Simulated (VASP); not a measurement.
# CdAu (P-6m2) in VASP: notebook, part 2 of 2

VASP 6.6.1. The steps go on from the part before.

**3. Single point, PBEsol**

INCAR

```
SYSTEM = CdAu
  PREC = Accurate
  ENCUT = 520
  EDIFF = 1E-6
  ISMEAR = 0
  SIGMA = 0.15
  LREAL = .FALSE.
  LASPH = .TRUE.
  NELM = 80
  ALGO = Fast
  ISIF = 2
  LWAVE = .FALSE.
  LCHARG = .TRUE.
  GGA = PS
  LELF = .TRUE.
  LVHAR = .TRUE.
  NBANDS = 18
```

KPOINTS

```
regular mesh
0
G
  18 18 10
  0 0 0
```

POSCAR

```
CdAu
1.0
    3.0288123484      0.0000000000      0.0000000000
   -1.5144061742      2.6230284370      0.0000000000
    0.0000000000      0.0000000000      4.4788000000
Cd Au
1 1
Direct
    0.0000000000      0.0000000000      0.0000000000
    0.3333333333      0.6666666667      0.5000000000
```

Potentials or basis: VASP PAW PBE potentials, release 64 (Cd, Au).

Launch:

```console
> cat potpaw_PBE.64/Cd/POTCAR potpaw_PBE.64/Au/POTCAR > POTCAR
> mpirun -np 1 vasp_std > vasp.out
```

OUTCAR:

```text
SYSTEM = CdAu
   PREC = Accurate
   ENCUT = 520
   EDIFF = 1E-6
   ISMEAR = 0
   LREAL = .FALSE.
   LASPH = .TRUE.
   NELM = 80
   ISIF = 2
   GGA = PS

 ion  position               nearest neighbor table
   1  0.000  0.000  0.000-   2 2.84   2 2.84   2 2.84   2 2.84   2 2.84   2 2.84
   2  0.333  0.667  0.500-   1 2.84   1 2.84   1 2.84   1 2.84   1 2.84   1 2.84

  LATTYP: Found a hexagonal cell.
 ALAT       =     3.0288123484
 C/A-ratio  =     1.4787314250

  Lattice vectors:

 A1 = (   3.0288123484,   0.0000000000,   0.0000000000)
 A2 = (  -1.5144061742,   2.6230284370,   0.0000000000)
 A3 = (   0.0000000000,   0.0000000000,   4.4788000000)

Analysis of symmetry for initial positions (statically):
=====================================================================
 Subroutine PRICEL returns:
 Original cell was already a primitive cell.

 Routine SETGRP: Setting up the symmetry group for a
 hexagonal supercell.

 Subroutine GETGRP returns: Found 12 space group operations
 (whereof 12 operations were pure point group operations)
 out of a pool of 24 trial point group operations.

The static configuration has the point symmetry D_3h.

Analysis of symmetry for dynamics (positions and initial velocities):
=====================================================================
 Subroutine PRICEL returns:
 Original cell was already a primitive cell.

 Routine SETGRP: Setting up the symmetry group for a
 hexagonal supercell.

 Subroutine GETGRP returns: Found 12 space group operations
 (whereof 12 operations were pure point group operations)
 out of a pool of 24 trial point group operations.

The dynamic configuration has the point symmetry D_3h.

 Subroutine INISYM returns: Found 12 space group operations
 (whereof 12 operations are pure point group operations),
 and found     1 'primitive' translations

----------------------------------------------------------------------------------------

[... 112 lines left out ...]
     AMIX_MAG =   1.60;   BMIX_MAG =  1.00
  volume/ion in A,a.u.               =      17.79       120.06
  Fermi-wavevector in a.u.,A,eV,Ry     =   1.415484  2.674878 27.260581  2.003596
  Thomas-Fermi vector in A             =   2.536918
   LORBIT       =      0    0 simple, 1 ext, 2 COOP (PROOUT), +10 PAW based schemes
   GGA     = PS    functional components
   LHFCALC =     F    Hartree Fock is set to
   AEXX    =    0.0000 exact exchange contribution
   IVDW    =     0    specifies the selected vdW correction
   LEPSILON=     F    determine dielectric tensor
   LRPA    =     F    only Hartree local field effects (RPA)
 non-spin polarized calculation
 RMM-DIIS sequential band-by-band and
 Gauss-broadening in eV      SIGMA  =   0.15
  energy-cutoff  :      520.00
  volume of cell :       35.58
 maximum number of plane-waves:      1000
 NGX is ok and might be reduce to    24
   NGX = 11   NGY = 11   NGZ = 17

 number of electron      23.0000004 magnetization

 Free energy of the ion-electron system (eV)
  ---------------------------------------------------
  ext. energy  EPLUGINS =         0.00000000
  ---------------------------------------------------
  free energy    TOTEN  =        -5.33371138 eV

  energy without entropy =       -5.32530894  energy(sigma->0) =       -5.32951016

 E-fermi :   6.4233     XC(G=0): -12.4512

 val. band max:        6.4222629353   @ k =   0.3889   0.1667   0.1000
 cond. band min:       6.4369500498   @ k =   0.3889   0.0556   0.3000
 fundamental gap:      0.0146871145
 Fermi energy:         6.4232984717

 k-point     1 :       0.0000    0.0000    0.0000
  band No.  band energies     occupation
      1      -3.5490      2.00000
      2      -3.2610      2.00000
      3      -2.6777      2.00000
      4      -2.6777      2.00000
      5      -2.1731      2.00000
      6      -2.1731      2.00000
[... 481 lines left out ...]
      5      -1.9190      2.00000
      6       0.4681      2.00000
[... 10 lines left out ...]
     17      16.6252      0.00000
     18      19.9400      0.00000

 [... further k-points ...]

------------------------ aborting loop because EDIFF is reached ----------------------------------------

  FORCE on cell =-STRESS in cart. coord.  units (eV):
  Direction    XX          YY          ZZ          XY          YZ          ZX
  --------------------------------------------------------------------------------------
  -------------------------------------------------------------------------------------
  Total        0.8452466      0.8452466      1.3313960      0.0000000      0.0000000      0.0000000
  in kB       38.0589658     38.0589658     59.9488424      0.0000000      0.0000000      0.0000000
  external PRESSURE =      45.3555913 kB  Pullay stress =       0.0000000 kB

 VOLUME and BASIS-vectors are now :
 -----------------------------------------------------------------------------
  energy-cutoff  :      520.00
  volume of cell :       35.58
      direct lattice vectors                 reciprocal lattice vectors
     3.028812348  0.000000000  0.000000000     0.330162415  0.190619359  0.000000000
    -1.514406174  2.623028437  0.000000000     0.000000000  0.381238719  0.000000000
     0.000000000  0.000000000  4.478800000     0.000000000  0.000000000  0.223274091

 POSITION                                       TOTAL-FORCE (eV/Angst)
 -----------------------------------------------------------------------------------
      0.00000      0.00000      0.00000        -0.000000      0.000000      0.000000
     -0.00000      1.74869      2.23940         0.000000      0.000000      0.000000
 -----------------------------------------------------------------------------------
    total drift:                                0.000000     -0.000000     -0.000000

  FREE ENERGIE OF THE ION-ELECTRON SYSTEM (eV)
  ---------------------------------------------------
  free  energy   TOTEN  =        -5.3337113805 eV

  energy  without entropy=       -5.3253089450  energy(sigma->0) =       -5.32951016
```

stdout:

```text
POSCAR found type information on POSCAR CdAu
 POSCAR found :  2 types and       2 ions
 scaLAPACK will be used
 -----------------------------------------------------------------------------
|                                                                             |
|                                                                             |
|     You enforced a specific xc type in the INCAR file but a different       |
|     I HOPE YOU KNOW WHAT YOU ARE DOING!                                     |
|                                                                             |
 -----------------------------------------------------------------------------

 LDA part: xc-table for (Slater+PW92), standard interpolation
 POSCAR, INCAR and KPOINTS ok, starting setup
 FFT: planning ... GRIDC
 FFT: planning ... GRID_SOFT
 FFT: planning ... GRID
 WAVECAR not read
 entering main loop
```

Wall time 40 s (1 thread of Intel Xeon 6975P-C (Granite Rapids), shared host); peak memory 0.27 GiB.

What came out:

| Property | Result |
| --- | --- |
| Free energy | -5.3337 eV |
| Pressure | 4.5 GPa |
| Band gap on the k mesh | zero (an odd number of electrons rules out a gap without spin polarisation) |

Levels at points of the mesh, in eV from the Fermi level:
```csv
k point,band 9,band 10,band 11,band 12,band 13,band 14,band 15,band 16
"(0.00, 0.00, 0.00)",-4.55,-3.48,-3.48,-1.27,2.44,13.37,14.31,14.31
"(0.50, 0.00, 0.00)",-3.58,-2.54,-2.38,-0.35,5.39,5.68,7.02,7.46
"(0.00, 0.00, 0.50)",-4.40,-4.40,-3.52,-3.52,10.70,11.98,13.50,14.06
"(0.50, 0.00, 0.50)",-3.75,-2.53,-1.60,-0.60,1.75,2.27,10.76,11.18
```

Caveat: the cell stands under pressure; the PAW data sets were made with another functional, which shifts forces and pressure a little; spin-orbit coupling is left out, which moves the levels of the heavy elements.

**4. Single point, PBEsol**

This run uses another cell than the first one, of 17.96 Å³/atom.

INCAR

```
  ALGO = Fast
  EDIFF = 1E-6
  ENCUT = 520
  GGA = PS
  ISIF = 2
  ISMEAR = 0
  LASPH = T
  LCHARG = F
  LREAL = F
  LWAVE = F
  NBANDS = 18
  NELM = 100
  PREC = Accurate
  SIGMA = 0.15
```

KPOINTS

```
k-points
0
Gamma
  18 18 10
```

POSCAR

```
CdAu
1.0
    3.1298000000      0.0000000000      0.0000000000
   -1.5649000000      2.7104863088      0.0000000000
    0.0000000000      0.0000000000      4.2334000000
Cd Au
1 1
Direct
    0.0000000000      0.0000000000      0.0000000000
    0.3333333333      0.6666666667      0.5000000000
```

Launch:

```console
> cat potpaw_PBE.64/Cd/POTCAR potpaw_PBE.64/Au/POTCAR > POTCAR
> mpirun -np 1 vasp_std > vasp.out
```

Run time: 37 s. Hardware: 1 thread of Intel Xeon 6975P-C (Granite Rapids), shared host; peak memory 0.26 GiB.

The run converged. Its results:

```
Free energy            : -5.2815 eV
Pressure               : 6.3 GPa
Band gap on the k mesh : zero (an odd number of electrons rules out a gap without spin polarisation)
```

Stress tensor (GPa, compression positive):
```
 3.99  0.00  0.00
 0.00  3.99  0.00
 0.00  0.00 10.81
```

Levels at points of the mesh, in eV from the Fermi level:
| k point | band 10 | band 11 | band 12 | band 13 | band 14 | band 15 |
| --- | --- | --- | --- | --- | --- | --- |
| (0.00, 0.00, 0.00) | -3.59 | -3.59 | -0.35 | 3.81 | 12.77 | 12.98 |
| (0.50, 0.00, 0.00) | -2.79 | -2.66 | -0.76 | 6.26 | 6.29 | 6.54 |
| (0.00, 0.00, 0.50) | -4.27 | -3.65 | -3.65 | 12.38 | 12.91 | 13.70 |
| (0.50, 0.00, 0.50) | -2.77 | -1.55 | -0.65 | 1.42 | 2.54 | 10.43 |

Caveat: the cell stands under pressure; the PAW data sets were made with another functional, which shifts forces and pressure a little; spin-orbit coupling is left out, which moves the levels of the heavy elements.

**5. Summary**

| cell | gap on the mesh (eV) | pressure (GPa) |
| --- | --- | --- |
| a = 2.877, b = 2.877, c = 4.970 Å, angles 90.0, 90.0, 120.0°, 2 atoms | none | 3.3 |
| a = 3.029, b = 3.029, c = 4.479 Å, angles 90.0, 90.0, 120.0°, 2 atoms | none | 4.5 |
| a = 3.130, b = 3.130, c = 4.233 Å, angles 90.0, 90.0, 120.0°, 2 atoms | none | 6.3 |

Alike in all rows: task single point; level PBEsol; potentials or basis VASP PAW PBE potentials, release 64 (Cd, Au); no spin polarisation; k mesh 18 × 18 × 10; cutoff (eV) 520; smearing gaussian 0.15 eV.

Caveats: the cell stands under pressure; the PAW data sets were made with another functional, which shifts forces and pressure a little; spin-orbit coupling is left out, which moves the levels of the heavy elements.

Absolute energies hang on the potentials; compare differences alone.
